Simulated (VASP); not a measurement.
# Ti3Sn (Fm-3m) in VASP: a series of runs, part 2 of 3

VASP 6.6.1. Earlier steps stand in the parts before.

### 5 Single point, PBEsol

File INCAR:

```
SYSTEM = Ti3Sn
PREC = Accurate ; ENCUT = 520
EDIFF = 1E-6 ; ISMEAR = -1
SIGMA = 0.15 ; LREAL = .False.
LASPH = .True. ; NELM = 60
ALGO = Normal ; ISIF = 2
LWAVE = .False. ; LCHARG = .True.
GGA = PS ; LELF = .True.
LVHAR = .True. ; NBANDS = 33
```

File KPOINTS:

```
regular mesh
0
Gamma
  6 6 6
  0 0 0
```

File POSCAR:

```
Ti3Sn
1.0
    0.0000000000      3.3052000000      3.3052000000
    3.3052000000      0.0000000000      3.3052000000
    3.3052000000      3.3052000000      0.0000000000
Ti Sn
3 1
Direct
    0.7500000000      0.7500000000      0.7500000000
    0.2348723224      0.2651276776      0.2651276776
    0.0000000000      0.0000000000      0.0000000000
    0.5000000000      0.5000000000      0.5000000000
```

Potentials or basis: VASP PAW PBE potentials, release 64 (Ti_sv, Sn_d).

Launch:

```console
> cat potpaw_PBE.64/Ti_sv/POTCAR potpaw_PBE.64/Sn_d/POTCAR > POTCAR
> mpirun -np 1 vasp_std > vasp.out
```

OUTCAR:

```text
SYSTEM = Ti3Sn
   PREC = Accurate
   ENCUT = 520
   EDIFF = 1E-6
   ISMEAR = -1
   LREAL = .False.
   LASPH = .True.
   NELM = 60
   ISIF = 2
   GGA = PS

 ion  position               nearest neighbor table
   1  0.750  0.750  0.750-   3 2.86   4 2.86   4 2.86   4 2.86   4 2.86   3 2.86   3 2.86   3 2.86

   2  0.235  0.265  0.265-   3 2.81   3 2.81   4 2.81   4 2.81   4 2.92   4 2.92
   3  0.000  0.000  0.000-   2 2.81   2 2.81   1 2.86   1 2.86   1 2.86   1 2.86   4 3.31   4 3.31
                             4 3.31   4 3.31   4 3.31   4 3.31
   4  0.500  0.500  0.500-   2 2.81   2 2.81   1 2.86   1 2.86   1 2.86   1 2.86   2 2.92   2 2.92
                             3 3.31   3 3.31   3 3.31   3 3.31   3 3.31   3 3.31

  LATTYP: Found a face centered cubic cell.
 ALAT       =     6.6104000000

  Lattice vectors:

 A1 = (   0.0000000000,   3.3052000000,   3.3052000000)
 A2 = (   3.3052000000,   0.0000000000,   3.3052000000)
 A3 = (   3.3052000000,   3.3052000000,   0.0000000000)

Analysis of symmetry for initial positions (statically):
=====================================================================
 Subroutine PRICEL returns:
 Original cell was already a primitive cell.

 Routine SETGRP: Setting up the symmetry group for a
 face centered cubic supercell.

 Subroutine GETGRP returns: Found  4 space group operations
 (whereof  4 operations were pure point group operations)
 out of a pool of 48 trial point group operations.

The static configuration has the point symmetry C_2v.

Analysis of symmetry for dynamics (positions and initial velocities):
=====================================================================
 Subroutine PRICEL returns:
 Original cell was already a primitive cell.

 Routine SETGRP: Setting up the symmetry group for a
 face centered cubic supercell.

 Subroutine GETGRP returns: Found  4 space group operations
 (whereof  4 operations were pure point group operations)
 out of a pool of 48 trial point group operations.

The dynamic configuration has the point symmetry C_2v.

 Subroutine INISYM returns: Found  4 space group operations
 (whereof  4 operations are pure point group operations),
 and found     1 'primitive' translations

----------------------------------------------------------------------------------------

                                     Primitive cell

  volume of cell :      72.2143

  direct lattice vectors                    reciprocal lattice vectors
     0.000000000  3.305200000  3.305200000    -0.151276776  0.151276776  0.151276776
     3.305200000  0.000000000  3.305200000     0.151276776 -0.151276776  0.151276776
     3.305200000  3.305200000  0.000000000     0.151276776  0.151276776 -0.151276776

  length of vectors
     4.674258666  4.674258666  4.674258666     0.262019062  0.262019062  0.262019062

  position of ions in fractional coordinates (direct lattice)
     0.750000000  0.750000000  0.750000000
     0.234872322  0.265127678  0.265127678
     0.000000000  0.000000000  0.000000000
     0.500000000  0.500000000  0.500000000

  ion indices of the primitive-cell ions
   primitive index   ion index
                 1           1
                 2           2
                 3           3
                 4           4

----------------------------------------------------------------------------------------

 KPOINTS: regular mesh

Automatic generation of k-mesh.
 Grid dimensions read from file:
 generate k-points for:    6    6    6

 Generating k-lattice:

  Cartesian coordinates                     Fractional coordinates (reciprocal lattice)
    -0.025212796  0.025212796  0.025212796     0.166666667  0.000000000  0.000000000
     0.025212796 -0.025212796  0.025212796     0.000000000  0.166666667  0.000000000
     0.025212796  0.025212796 -0.025212796     0.000000000  0.000000000  0.166666667

  Length of vectors
     0.043669844  0.043669844  0.043669844

  Shift w.r.t. Gamma in fractional coordinates (k-lattice)
     0.000000000  0.000000000  0.000000000

 Subroutine IBZKPT returns following result:
 ===========================================

 Found     46 irreducible k-points:

 Following reciprocal coordinates:
            Coordinates               Weight
  0.000000  0.000000  0.000000      1.000000
  0.166667  0.000000  0.000000      4.000000
  0.000000  0.166667  0.000000      4.000000
  0.333333  0.000000  0.000000      4.000000
  0.000000  0.333333  0.000000      4.000000
  0.500000  0.000000  0.000000      2.000000
[... 16 lines left out ...]
  0.000000 -0.166667  0.166667      2.000000
 -0.333333 -0.166667 -0.166667      2.000000
 [... further k-points ...]
   k-points           NKPTS =     46   k-points in BZ     NKDIM =     46   number of bands    NBANDS=     33
   number of dos      NEDOS =    301   number of ions     NIONS =      4
   total plane-waves  NPLWV =  46656
   dimension x,y,z NGX =    36 NGY =   36 NGZ =   36
   dimension x,y,z NGXF=    72 NGYF=   72 NGZF=   72
   ions per type =               3   1
   NGX,Y,Z   is equivalent  to a cutoff of  12.80, 12.80, 12.80 a.u.
   NGXF,Y,Z  is equivalent  to a cutoff of  25.61, 25.61, 25.61 a.u.
 SYSTEM =  Ti3Sn
   PREC   = accura    normal or accurate (medium, high low for compatibility)
   ISTART =      0    job   : 0-new  1-cont  2-samecut
   ICHARG =      2    charge: 1-file 2-atom 10-const
   ISPIN  =      1    spin polarized calculation?
   LNONCOLLINEAR =      F non collinear calculations
   LSORBIT =      F    spin-orbit coupling
   LASPH  =      T    aspherical Exc in radial PAW
   ENCUT  =  520.0 eV  38.22 Ry    6.18 a.u.   8.69  8.69  8.69*2*pi/ulx,y,z
   NELM   =     60;   NELMIN=  2; NELMDL= -5     # of ELM steps
   EDIFF  = 0.1E-05   stopping-criterion for ELM
   LREAL  =      F    real-space projection
   EDIFFG = 0.1E-04   stopping-criterion for IOM
   NSW    =      0    number of steps for IOM
   IBRION =     -1    ionic relax: 0-MD 1-quasi-New 2-CG
   NFREE  =      0    steps in history (QN), initial steepest desc. (CG)
   ISIF   =      2    stress and relaxation
   ISYM   =      2    0-nonsym 1-usesym 2-fastsym
   POTIM  = 0.5000    time-step for ionic-motion
   TEBEG  =    0.0;   TEEND  =   0.0 temperature during run
   PSTRESS=    0.0 pullay stress
   NELECT =      50.0000    total number of electrons
   NUPDOWN=      -1.0000    fix difference up-down
   EMIN   =  10.00;   EMAX   =-10.00  energy-range for DOS
   EFERMI =   0.00;   METHOD = LEGACY
   ISMEAR =    -1;   SIGMA  =   0.15  broadening in eV -4-tet -1-fermi 0-gaus
   EFERMI_NEDOS =   21; number of points for ismear=-14 and -15
   IALGO  =     38    algorithm
   IMIX   =      4    mixing-type and parameters
     AMIX     =   0.40;   BMIX     =  1.00
     AMIX_MAG =   1.60;   BMIX_MAG =  1.00
  volume/ion in A,a.u.               =      18.05       121.83
  Fermi-wavevector in a.u.,A,eV,Ry     =   1.448295  2.736881 28.539022  2.097559
  Thomas-Fermi vector in A             =   2.566152
   LORBIT       =      0    0 simple, 1 ext, 2 COOP (PROOUT), +10 PAW based schemes
   GGA     = PS    functional components
   LHFCALC =     F    Hartree Fock is set to
   AEXX    =    0.0000 exact exchange contribution
   IVDW    =     0    specifies the selected vdW correction
   LEPSILON=     F    determine dielectric tensor
   LRPA    =     F    only Hartree local field effects (RPA)
 non-spin polarized calculation
  energy-cutoff  :      520.00
  volume of cell :       72.21
 maximum number of plane-waves:      1964
   NGX = 17   NGY = 17   NGZ = 17

 number of electron      49.9999986 magnetization

 Free energy of the ion-electron system (eV)
  ---------------------------------------------------
  ext. energy  EPLUGINS =         0.00000000
  ---------------------------------------------------
  free energy    TOTEN  =       -30.33592476 eV

  energy without entropy =      -29.88039436  energy(sigma->0) =      -30.10815956

 E-fermi :   9.1575     XC(G=0): -11.7277

 val. band max:        9.1464716531   @ k =  -0.1667   0.1667   0.0000
 cond. band min:       9.1734342932   @ k =   0.5000  -0.3333   0.3333
 fundamental gap:      0.0269626401
 Fermi energy:         9.1574664262

 k-point     1 :       0.0000    0.0000    0.0000
  band No.  band energies     occupation
      1     -47.3384      2.00000
      2     -47.2957      2.00000
      3     -46.9941      2.00000
      4     -23.7453      2.00000
      5     -23.7427      2.00000
      6     -23.7393      2.00000
[... 853 lines left out ...]
     32      11.7434      0.00000
     33      12.0697      0.00000

 [... further k-points ...]
[... 5 lines left out ...]
  --------------------------------------------------------------------------------------
  -------------------------------------------------------------------------------------
  Total       -2.1607607     -2.0684308     -2.0684308      0.0000000      0.5583927      0.0000000
  in kB      -47.9395591    -45.8910877    -45.8910877      0.0000000     12.3887394      0.0000000
  external PRESSURE =     -46.5739115 kB  Pullay stress =       0.0000000 kB

 VOLUME and BASIS-vectors are now :
 -----------------------------------------------------------------------------
  energy-cutoff  :      520.00
  volume of cell :       72.21
      direct lattice vectors                 reciprocal lattice vectors
     0.000000000  3.305200000  3.305200000    -0.151276776  0.151276776  0.151276776
     3.305200000  0.000000000  3.305200000     0.151276776 -0.151276776  0.151276776
     3.305200000  3.305200000  0.000000000     0.151276776  0.151276776 -0.151276776

 POSITION                                       TOTAL-FORCE (eV/Angst)
 -----------------------------------------------------------------------------------
      4.95780      4.95780      4.95780        -0.040763      0.000000      0.000000
      1.75260      1.65260      1.65260        -0.555109      0.000000      0.000000
      0.00000      0.00000      0.00000         0.181130      0.000000      0.000000
      3.30520      3.30520      3.30520         0.414741      0.000000      0.000000
 -----------------------------------------------------------------------------------
    total drift:                                0.000191      0.000000      0.000000

  FREE ENERGIE OF THE ION-ELECTRON SYSTEM (eV)
  ---------------------------------------------------
  free  energy   TOTEN  =       -30.3359247606 eV

  energy  without entropy=      -29.8803943578  energy(sigma->0) =      -30.10815956
```

It took 2.3 min on 1 thread of Intel Xeon 6975P-C, shared host; peak memory 0.26 GiB.

What came out:

- Free energy: -30.3359 eV
- Pressure: -4.7 GPa
- Largest force: 0.555 eV/Å
- Band gap on the k mesh: none (metal or under the smearing width)

Forces on the atoms (eV/Å):
```
Ti  -0.041  0.000  0.000
Ti  -0.555  0.000  0.000
Ti   0.181  0.000  0.000
Sn   0.415  0.000  0.000
```

Levels at points of the mesh, in eV from the Fermi level:
| k point | band 23 | band 24 | band 25 | band 26 | band 27 | band 28 |
| --- | --- | --- | --- | --- | --- | --- |
| (0.00, 0.00, 0.00) | -1.54 | -0.12 | -0.09 | -0.04 | 1.76 | 1.97 |
| (0.50, 0.00, 0.00) | -0.44 | -0.35 | -0.22 | -0.12 | 0.48 | 0.76 |
| (0.00, 0.50, 0.00) | -0.54 | -0.47 | -0.23 | -0.16 | 0.59 | 0.86 |
| (0.50, 0.50, 0.00) | -1.83 | -0.35 | -0.16 | -0.13 | 0.81 | 0.85 |
| (0.00, 0.50, 0.50) | -1.80 | -0.33 | -0.13 | -0.12 | 0.84 | 0.84 |

Caveat: the PAW data sets were made with another functional, which shifts forces and pressure a little.

[end of part 2 of 3]
